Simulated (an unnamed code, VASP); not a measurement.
# ZnS: VASP beside the unnamed code

Aim: how closely do two programs agree when they are given the same cell, functional and k mesh? The cell is taken from a series of runs on this material, whose earlier steps may have relaxed, scaled, displaced or heated it; both programs get it as it stands.

Program: the unnamed code. Level of theory: plane waves, with VASP 6.6.1 beside it; PBE. Results are calculated unless marked as measured.

## Step 1: Set-up

Symmetry: I-4m2, No. 119, tetragonal system. Conventional cell: a = 3.772 Å, b = 3.772 Å, c = 5.567 Å, α = 90.00°, β = 90.00°, γ = 90.00°. S has 4 Zn at 2.34 Å nearest. Nearest to Zn lie 4 S at 2.34 Å. Farther neighbours and most contacts between anions are not listed.

## Step 2: VASP: zone-centre phonons, PBE

Second derivatives magnify differences that forces hide, and they need a tight electronic threshold.

Lines of VASP's logs that name or quote its potential files are left out.

Contents of INCAR:

```
SYSTEM = ZnS
PREC = Accurate
ENCUT = 500
EDIFF = 1E-08
NELM = 120
ISMEAR = 0
SIGMA = 0.01
LREAL = .FALSE.
ALGO = Normal
GGA = PE
NBANDS = 15
LORBIT = 11
LWAVE = .FALSE.
LCHARG = .FALSE.
ISIF = 2
IBRION = 8
LEPSILON = .TRUE.
LASPH = .TRUE.
GGA_COMPAT = .FALSE.
EFERMI = MIDGAP
KPAR = 2
```

Contents of POSCAR:

```
ZnS
1.0
    0.0000000000      2.6673942413      2.7835938767
    2.6673942413      0.0000000000      2.7835938767
    2.6673942413      2.6673942413      0.0000000000
S Zn
1 1
Direct
    0.0000000000      0.0000000000      0.0000000000
    0.7500000000      0.7500000000      0.7500000000
```

Contents of KPOINTS:

```
Automatic mesh
0
Gamma
12 12 12
0 0 0
```

Potentials, in the order of the species: S and Zn (PBE family, release 64).

Run with:

```
> mpirun -np 2 vasp_std
```

Numbers of over 12 decimals in the logs are rounded to 6 here.

Log:

```text
[banner, memory and clock lines left out]
running    2 mpi-ranks, on    1 nodes
 distrk:  each k-point on    1 cores,    2 groups
 distr:  one band on    1 cores,    1 groups

 POSCAR found type information on POSCAR S Zn
 POSCAR found :  2 types and       2 ions
 LDA part: xc-table for (Slater+PW92), standard interpolation
 POSCAR, INCAR and KPOINTS ok, starting setup
 FFT: planning ... GRIDC
 FFT: planning ... GRID_SOFT
 FFT: planning ... GRID
 WAVECAR not read
 entering main loop
       N       E                     dE             d eps       ncg     rms          rms(c)
DAV:   1     0.817196944375E+02    0.81720E+02   -0.83566E+03  4890   0.137E+03
DAV:   2    -0.191225954822E+01   -0.83632E+02   -0.78115E+02  5555   0.262E+02
DAV:   3    -0.721530513266E+01   -0.53030E+01   -0.52774E+01  6045   0.630E+01
DAV:   4    -0.727024375274E+01   -0.54939E-01   -0.54922E-01  5898   0.682E+00
DAV:   5    -0.727088727374E+01   -0.64352E-03   -0.64350E-03  6227   0.703E-01    0.681E+00
DAV:   6    -0.686200173097E+01    0.40889E+00   -0.79007E-01  7453   0.319E+01    0.530E+00
DAV:   7    -0.684264639462E+01    0.19355E-01   -0.26766E-01  5639   0.482E+00    0.273E+00
DAV:   8    -0.684198226615E+01    0.66413E-03   -0.53160E-03  6047   0.838E-01    0.738E-01
DAV:   9    -0.684224481580E+01   -0.26255E-03   -0.12481E-03  5877   0.294E-01    0.961E-02
DAV:  10    -0.684240972140E+01   -0.16491E-03   -0.19916E-04  5647   0.135E-01    0.483E-02
DAV:  11    -0.684240623271E+01    0.34887E-05   -0.30286E-05  6241   0.804E-02    0.656E-03
DAV:  12    -0.684240700701E+01   -0.77430E-06   -0.39314E-06  6744   0.235E-02    0.405E-03
DAV:  13    -0.684240697062E+01    0.36385E-07   -0.76407E-07  5717   0.102E-02    0.234E-03
DAV:  14    -0.684240696592E+01    0.47014E-08   -0.78141E-08  6255   0.243E-03
   1 F= -.68424070E+01 E0= -.68424070E+01  d E =0.000000E+00
 Linear response reoptimize wavefunctions to high precision
DAV:   1    -0.684240697392E+01   -0.79999E-08   -0.17202E-09  4870   0.106E-03
DAV:   2    -0.684240697395E+01   -0.24102E-10   -0.44062E-10  3446   0.168E-04
 Linear response G [H, r] |phi>, progress :
  Direction:   1
       N       E                     dE             d eps       ncg     rms
RMM:   1    -0.489326834575E+02   -0.48933E+02    0.12979E+02  8261   0.700E+01
RMM:   2    -0.491884233206E+02   -0.25574E+00   -0.92885E+00  8508   0.246E+01
RMM:   3    -0.493783009197E+02   -0.18988E+00   -0.57347E-01  9271   0.567E+00
RMM:   4    -0.493859983337E+02   -0.76974E-02   -0.24193E-02  9393   0.113E+00
RMM:   5    -0.493857984675E+02    0.19987E-03   -0.54699E-04  9626   0.263E-01
RMM:   6    -0.493859798798E+02   -0.18141E-03   -0.66115E-04  9645   0.695E-02
RMM:   7    -0.493859222776E+02    0.57602E-04    0.50412E-05  9778   0.200E-02
RMM:   8    -0.493859352691E+02   -0.12992E-04   -0.60290E-05  9844   0.647E-03
RMM:   9    -0.493859288147E+02    0.64544E-05    0.13411E-06  9073   0.219E-03
RMM:  10    -0.493859301546E+02   -0.13399E-05   -0.62063E-06  7271   0.939E-04
RMM:  11    -0.493859293554E+02    0.79924E-06   -0.30442E-06  6342   0.467E-04
RMM:  12    -0.493859294979E+02   -0.14251E-06   -0.28565E-07  5553   0.328E-04
RMM:  13    -0.493859294150E+02    0.82869E-07   -0.65018E-07  5059   0.265E-04
RMM:  14    -0.493859294214E+02   -0.64492E-08    0.26679E-06  4686   0.247E-04
RMM:  15    -0.493859294528E+02   -0.31337E-07   -0.28832E-06  4364   0.239E-04
RMM:  16    -0.493859294101E+02    0.42645E-07   -0.64335E-07  4100   0.238E-04
RMM:  17    -0.493859294283E+02   -0.18181E-07    0.13622E-06  3853   0.235E-04
 Linear response G [H, r] |phi>, progress :
  Direction:   2
       N       E                     dE             d eps       ncg     rms
RMM:   1    -0.453417059810E+02   -0.45342E+02    0.15681E+02  8171   0.707E+01
RMM:   2    -0.470975798560E+02   -0.17559E+01   -0.86703E+00  8482   0.239E+01
RMM:   3    -0.472681040064E+02   -0.17052E+00   -0.55205E-01  9178   0.551E+00
RMM:   4    -0.472735221078E+02   -0.54181E-02   -0.18905E-02  9408   0.114E+00
RMM:   5    -0.472739142681E+02   -0.39216E-03   -0.15910E-03  9580   0.279E-01
RMM:   6    -0.472740584298E+02   -0.14416E-03   -0.63948E-04  9621   0.742E-02
RMM:   7    -0.472740043681E+02    0.54062E-04    0.37750E-05  9747   0.210E-02
RMM:   8    -0.472740168075E+02   -0.12439E-04   -0.64537E-05  9773   0.668E-03
RMM:   9    -0.472740098682E+02    0.69392E-05    0.45597E-06  9008   0.220E-03
RMM:  10    -0.472740112951E+02   -0.14269E-05   -0.90295E-06  7170   0.904E-04
RMM:  11    -0.472740105698E+02    0.72525E-06   -0.30946E-06  6272   0.440E-04
RMM:  12    -0.472740107203E+02   -0.15042E-06   -0.33145E-06  5519   0.308E-04
RMM:  13    -0.472740106345E+02    0.85772E-07   -0.22862E-06  5095   0.246E-04
RMM:  14    -0.472740106353E+02   -0.83511E-09   -0.54171E-06  4714   0.231E-04
RMM:  15    -0.472740106493E+02   -0.13987E-07    0.13655E-06  4336   0.223E-04
RMM:  16    -0.472740106327E+02    0.16610E-07   -0.43049E-06  4057   0.223E-04
[...]
RMM:   4    -0.561040471099E+00   -0.15697E-01   -0.18541E-02 25726   0.740E-01    0.223E-01
RMM:   5    -0.576585881915E+00   -0.15545E-01   -0.12496E-03 24857   0.224E-01    0.541E-02
RMM:   6    -0.576790909396E+00   -0.20503E-03   -0.17224E-04 26253   0.713E-02    0.256E-02
[...]
RMM:   8    -0.596619515994E+00   -0.56388E-04   -0.12623E-06 15525   0.705E-03    0.192E-03
RMM:   9    -0.596595252116E+00    0.24264E-04   -0.30094E-07 15389   0.257E-03    0.610E-04
RMM:  10    -0.596602622684E+00   -0.73706E-05   -0.66195E-08 15893   0.574E-04    0.247E-04
RMM:  11    -0.596601281630E+00    0.13411E-05   -0.18022E-08 14367   0.351E-04    0.325E-05
RMM:  12    -0.596600725600E+00    0.55603E-06   -0.35814E-08 11311   0.789E-05    0.105E-05
RMM:  13    -0.596600792933E+00   -0.67333E-07   -0.38265E-09  7328   0.447E-05    0.185E-06
 change of polarisation eV/A/(eV/A) component  3 :     0.331     0.025     1.103
 dielectric tensor                  component  3 :     1.512     0.116     6.039
 Linear response DOF=           4
 Linear response progress:
  Degree of freedom:   1/  4
       N       E                     dE             d eps       ncg     rms          rms(c)
RMM:   1    -0.107121832990E+00   -0.10712E+00    0.47514E-02 35915   0.221E+00
RMM:   2    -0.104618746429E+00    0.25031E-02   -0.47622E-03 22896   0.642E-01    0.160E-01
RMM:   3    -0.105088349721E+00   -0.46960E-03   -0.29279E-04 24771   0.136E-01    0.802E-02
RMM:   4    -0.105597011768E+00   -0.50866E-03   -0.49957E-05 25180   0.496E-02    0.160E-02
RMM:   5    -0.105645230163E+00   -0.48218E-04   -0.32856E-06 26208   0.133E-02    0.959E-03
RMM:   6    -0.105632472709E+00    0.12757E-04   -0.33927E-07 25545   0.390E-03    0.491E-03
RMM:   7    -0.105636219615E+00   -0.37469E-05   -0.10767E-07 24600   0.147E-03    0.439E-04
RMM:   8    -0.105635785992E+00    0.43362E-06   -0.25938E-09 26452   0.379E-04    0.670E-05
RMM:   9    -0.105635154210E+00    0.63178E-06    0.24430E-09 25375   0.149E-04    0.513E-05
RMM:  10    -0.105635446123E+00   -0.29191E-06   -0.19724E-09 26725   0.510E-05    0.113E-05
RMM:  11    -0.105635522624E+00   -0.76500E-07   -0.49411E-09 26692   0.240E-05    0.874E-06
RMM:  12    -0.105635515241E+00    0.73825E-08    0.44278E-09 24413   0.100E-05    0.713E-07
 first order change of Fermi-energy   0.57776E-04
 force on displaced ion       1 direction 1 :  -5.643   0.000  -0.000
 Born effective charge ion    1 direction 1 :  -1.978   0.000   0.000
 Linear response progress:
  Degree of freedom:   2/  4
       N       E                     dE             d eps       ncg     rms          rms(c)
RMM:   1    -0.107119319288E+00   -0.10712E+00    0.55425E-02 20835   0.223E+00
RMM:   2    -0.104960511870E+00    0.21588E-02   -0.47320E-03 13646   0.630E-01    0.168E-01
RMM:   3    -0.105449636453E+00   -0.48912E-03   -0.29673E-04 14482   0.135E-01    0.835E-02
RMM:   4    -0.105975859592E+00   -0.52622E-03   -0.58075E-05 14780   0.519E-02    0.168E-02
RMM:   5    -0.106018043145E+00   -0.42184E-04   -0.38559E-06 15124   0.146E-02    0.966E-03
RMM:   6    -0.106005415664E+00    0.12627E-04   -0.33792E-07 15035   0.395E-03    0.542E-03
RMM:   7    -0.106009887832E+00   -0.44722E-05   -0.11475E-07 14229   0.164E-03    0.338E-04
RMM:   8    -0.106009112317E+00    0.77552E-06    0.50993E-09 15469   0.385E-04    0.814E-05
RMM:   9    -0.106008388946E+00    0.72337E-06   -0.82437E-11 14709   0.166E-04    0.691E-05
RMM:  10    -0.106008712046E+00   -0.32310E-06   -0.21117E-09 15505   0.588E-05    0.120E-05
RMM:  11    -0.106008782948E+00   -0.70902E-07   -0.59589E-09 15586   0.271E-05    0.965E-06
RMM:  12    -0.106008773609E+00    0.93395E-08   -0.10043E-08 14403   0.110E-05    0.632E-07
 first order change of Fermi-energy   0.39141E+00
 force on displaced ion       1 direction 3 :   0.000   0.000  -5.867
 Born effective charge ion    1 direction 3 :   0.000   0.000  -2.089
 Linear response progress:
  Degree of freedom:   3/  4
       N       E                     dE             d eps       ncg     rms          rms(c)
RMM:   1    -0.211395250013E+00   -0.21140E+00   -0.82449E-03 20142   0.206E+00
RMM:   2    -0.209588003625E+00    0.18072E-02   -0.27441E-03 22831   0.421E-01    0.110E-01
RMM:   3    -0.209310917678E+00    0.27709E-03   -0.55770E-05 27050   0.621E-02    0.653E-02
RMM:   4    -0.208914380714E+00    0.39654E-03   -0.13367E-05 26395   0.295E-02    0.280E-03
RMM:   5    -0.208903221563E+00    0.11159E-04   -0.28400E-07 28065   0.395E-03    0.162E-03
RMM:   6    -0.208903069357E+00    0.15221E-06   -0.15593E-07 26724   0.243E-03    0.355E-04
RMM:   7    -0.208902872670E+00    0.19669E-06   -0.67924E-09 28381   0.387E-04    0.109E-04
RMM:   8    -0.208902409531E+00    0.46314E-06   -0.55218E-09 27171   0.251E-04    0.355E-05
RMM:   9    -0.208902308471E+00    0.10106E-06    0.85318E-11 28580   0.721E-05    0.776E-06
RMM:  10    -0.208902349787E+00   -0.41316E-07   -0.49916E-10 28628   0.222E-05    0.385E-06
RMM:  11    -0.208902370747E+00   -0.20961E-07   -0.59974E-10 27200   0.143E-05    0.760E-07
RMM:  12    -0.208902369453E+00    0.12939E-08   -0.58487E-10 19164   0.802E-06    0.345E-07
 first order change of Fermi-energy  -0.14793E-04
 force on displaced ion       2 direction 1 :  -5.664   0.000   0.000
 Born effective charge ion    2 direction 1 :   1.978   0.000   0.000
 Linear response progress:
  Degree of freedom:   4/  4
       N       E                     dE             d eps       ncg     rms          rms(c)
RMM:   1    -0.211482170199E+00   -0.21148E+00   -0.74224E-03 11906   0.206E+00
RMM:   2    -0.209840993618E+00    0.16412E-02   -0.27405E-03 13443   0.418E-01    0.116E-01
RMM:   3    -0.209566514913E+00    0.27448E-03   -0.54584E-05 15829   0.624E-02    0.681E-02
RMM:   4    -0.209181718465E+00    0.38480E-03   -0.13112E-05 15407   0.290E-02    0.349E-03
RMM:   5    -0.209166151572E+00    0.15567E-04   -0.30568E-07 16443   0.425E-03    0.162E-03
RMM:   6    -0.209166413854E+00   -0.26228E-06   -0.10871E-07 15832   0.209E-03    0.395E-04
RMM:   7    -0.209166162455E+00    0.25140E-06   -0.15104E-08 16498   0.570E-04    0.146E-04
RMM:   8    -0.209165964027E+00    0.19843E-06   -0.48324E-09 16117   0.288E-04    0.521E-05
RMM:   9    -0.209165769399E+00    0.19463E-06    0.36884E-10 16570   0.854E-05    0.736E-06
RMM:  10    -0.209165798720E+00   -0.29320E-07   -0.11915E-10 16814   0.211E-05    0.373E-06
RMM:  11    -0.209165815574E+00   -0.16855E-07   -0.16291E-10 15969   0.142E-05    0.104E-06
RMM:  12    -0.209165818060E+00   -0.24856E-08   -0.24232E-10 11393   0.704E-06    0.427E-07
 first order change of Fermi-energy  -0.39066E+00
 force on displaced ion       2 direction 3 :  -0.000  -0.000  -5.901
 Born effective charge ion    2 direction 3 :   0.000   0.000   2.089
 Born effective charges drift removed
 Linear response finished
```

From OUTCAR (step 2):

```text
ion  position               nearest neighbor table
   1  0.000  0.000  0.000-   2 2.34   2 2.34   2 2.34   2 2.34
   2  0.750  0.750  0.750-   1 2.34   1 2.34   1 2.34   1 2.34

  LATTYP: Found a body centered tetragonal cell.
 ALAT       =     3.7722651122
 C/A-ratio  =     1.4758209160

 Subroutine GETGRP returns: Found  8 space group operations
 (whereof  8 operations were pure point group operations)

The static configuration has the point symmetry D_2d.

 Found    163 irreducible k-points:

   k-points           NKPTS =    163   k-points in BZ     NKDIM =    163   number of bands    NBANDS=     15

   dimension x,y,z NGX =    28 NGY =   28 NGZ =   28
   dimension x,y,z NGXF=    56 NGYF=   56 NGZF=   56

   ENCUT  =  500.0 eV  36.75 Ry    6.06 a.u.   7.03  7.03  6.88*2*pi/ulx,y,z

   NELECT =      18.0000    total number of electrons

 k-points in reciprocal lattice and weights: Automatic mesh
   0.00000000  0.00000000  0.00000000       0.001
   0.08333333  0.00000000  0.00000000       0.005
   0.16666667  0.00000000  0.00000000       0.005
   0.25000000  0.00000000  0.00000000       0.005
   0.33333333  0.00000000  0.00000000       0.005
   0.41666667  0.00000000  0.00000000       0.005
   0.50000000  0.00000000  0.00000000       0.002
   0.08333333  0.08333333  0.00000000       0.001
   0.16666667  0.08333333  0.00000000       0.005
[...]
-0.33333333  0.16666667  0.50000000       0.002
  -0.25000000  0.25000000  0.50000000       0.001

 average (electrostatic) potential at core
       1 -88.6032       2 -36.2856

  Total        0.5013407      0.5013407      0.0415850      0.0000000     -0.0000000      0.0000000
  in kB       20.2783788     20.2783788      1.6820407      0.0000000     -0.0000000      0.0000000
  external PRESSURE =      14.0795994 kB  Pullay stress =       0.0000000 kB

  energy-cutoff  :      500.00
  volume of cell :       39.61
      direct lattice vectors                 reciprocal lattice vectors
     0.000000000  2.667394241  2.783593877    -0.187448856  0.187448856  0.179623904
     2.667394241  0.000000000  2.783593877     0.187448856 -0.187448856  0.179623904
     2.667394241  2.667394241  0.000000000     0.187448856  0.187448856 -0.179623904

 POSITION                                       TOTAL-FORCE (eV/Angst)
 -----------------------------------------------------------------------------------
      0.00000      0.00000      0.00000        -0.000000     -0.000000     -0.000000
      4.00109      4.00109      4.17539         0.000000      0.000000      0.000000
 -----------------------------------------------------------------------------------
    total drift:                                0.000000      0.000000      0.000001

 MACROSCOPIC STATIC DIELECTRIC TENSOR (including local field effects in DFT)
 ------------------------------------------------------
           5.873139     0.000000     0.000000
          -0.000000     5.873139     0.000000
           0.000000     0.000000     6.038994
 ------------------------------------------------------

 PIEZOELECTRIC TENSOR (including local field effects)  for field in x, y, z        (C/m^2)
          XX          YY          ZZ          XY          YZ          ZX
  --------------------------------------------------------------------------------
  x     0.00000     0.00000     0.00000     0.00000    -0.69319     0.00000
  y     0.00000     0.00000     0.00000     0.00000     0.00000    -0.69320
  z     0.00000     0.00000     0.00000    -0.65333     0.00000     0.00000

 BORN EFFECTIVE CHARGES (including local field effects) (in |e|, cummulative output)
 ---------------------------------------------------------------------------------
 ion    1
    1    -1.97781     0.00000     0.00000
    2     0.00000    -1.97781     0.00000
    3     0.00000     0.00000    -2.08930
 ion    2
    1     1.97781     0.00000     0.00000
    2     0.00000     1.97781    -0.00000
    3     0.00000     0.00000     2.08930

 Eigenvectors and eigenvalues of the dynamical matrix
 ----------------------------------------------------

   1 f  =    8.171506 THz    51.343085 2PiTHz  272.572090 cm-1    33.794617 meV
             X         Y         Z           dx          dy          dz
      0.000000  0.000000  0.000000     0.000000    0.000000    0.818359
      4.001091  4.001091  4.175391     0.000000    0.000000   -0.574708

   2 f  =    8.011092 THz    50.335173 2PiTHz  267.221250 cm-1    33.131197 meV
             X         Y         Z           dx          dy          dz
      0.000000  0.000000  0.000000     0.200224    0.793770    0.000000
      4.001091  4.001091  4.175391    -0.140468   -0.556873    0.000000

   3 f  =    8.011092 THz    50.335173 2PiTHz  267.221250 cm-1    33.131197 meV
             X         Y         Z           dx          dy          dz
      0.000000  0.000000  0.000000     0.793770   -0.200224    0.000000
      4.001091  4.001091  4.175391    -0.556873    0.140468    0.000000

   4 f/i=    0.006890 THz     0.043288 2PiTHz    0.229810 cm-1     0.028493 meV
             X         Y         Z           dx          dy          dz
      0.000000  0.000000  0.000000     0.517335   -0.249407    0.000000
      4.001091  4.001091  4.175391     0.737412   -0.355506    0.000000

   5 f/i=    0.006890 THz     0.043288 2PiTHz    0.229810 cm-1     0.028493 meV
             X         Y         Z           dx          dy          dz
      0.000000  0.000000  0.000000    -0.249407   -0.517335    0.000000
      4.001091  4.001091  4.175391    -0.355506   -0.737412    0.000000

   6 f/i=    0.010939 THz     0.068733 2PiTHz    0.364895 cm-1     0.045241 meV
             X         Y         Z           dx          dy          dz
      0.000000  0.000000  0.000000     0.000000    0.000000   -0.574708
      4.001091  4.001091  4.175391     0.000000    0.000000   -0.818359

 MACROSCOPIC STATIC DIELECTRIC TENSOR IONIC CONTRIBUTION
 ------------------------------------------------------
           3.160977     0.000000     0.000000
           0.000000     3.160977    -0.000000
           0.000000    -0.000000     3.389076
 ------------------------------------------------------

 ELASTIC MODULI CONTR FROM IONIC RELAXATION (kBar)
 Direction    XX          YY          ZZ          XY          YZ          ZX
 --------------------------------------------------------------------------------
 XX           0.0000      0.0000      0.0000      0.0000      0.0000      0.0000
 YY           0.0000      0.0000      0.0000      0.0000      0.0000      0.0000
 ZZ           0.0000      0.0000      0.0000      0.0000      0.0000      0.0000
 XY           0.0000      0.0000      0.0000   -214.9995      0.0000      0.0000
 YZ           0.0000      0.0000      0.0000      0.0000   -205.9973      0.0000
 ZX           0.0000      0.0000      0.0000      0.0000      0.0000   -190.8963
 --------------------------------------------------------------------------------

 PIEZOELECTRIC TENSOR IONIC CONTR  for field in x, y, z        (C/m^2)
          XX          YY          ZZ          XY          YZ          ZX
  --------------------------------------------------------------------------------
  x     0.00000     0.00000     0.00000     0.00000     0.75930     0.00000
  y     0.00000     0.00000     0.00000    -0.00000     0.00000     0.73094
  z     0.00000     0.00000     0.00000     0.80321     0.00000     0.00000
```

The dielectric response converges more slowly with the mesh than energies do, so tensor and charges may still move on a finer one.

(Continued in part 2 of 2.)

[Lines on the potential files, build, host, timing and source positions are cut from VASP's logs without a mark.]

[Logs are printed without paths, hosts, clocks, repeated set-up lines and the standing remarks that a program may print on its own settings, such as how far it seeks lower states.]

[Hosts, paths, dates, database ids (printed as entryN), source tags and the programs' standing remarks are cut or masked in the printed files.]

[VASP runs that did not converge can be left out without a line of their own.]
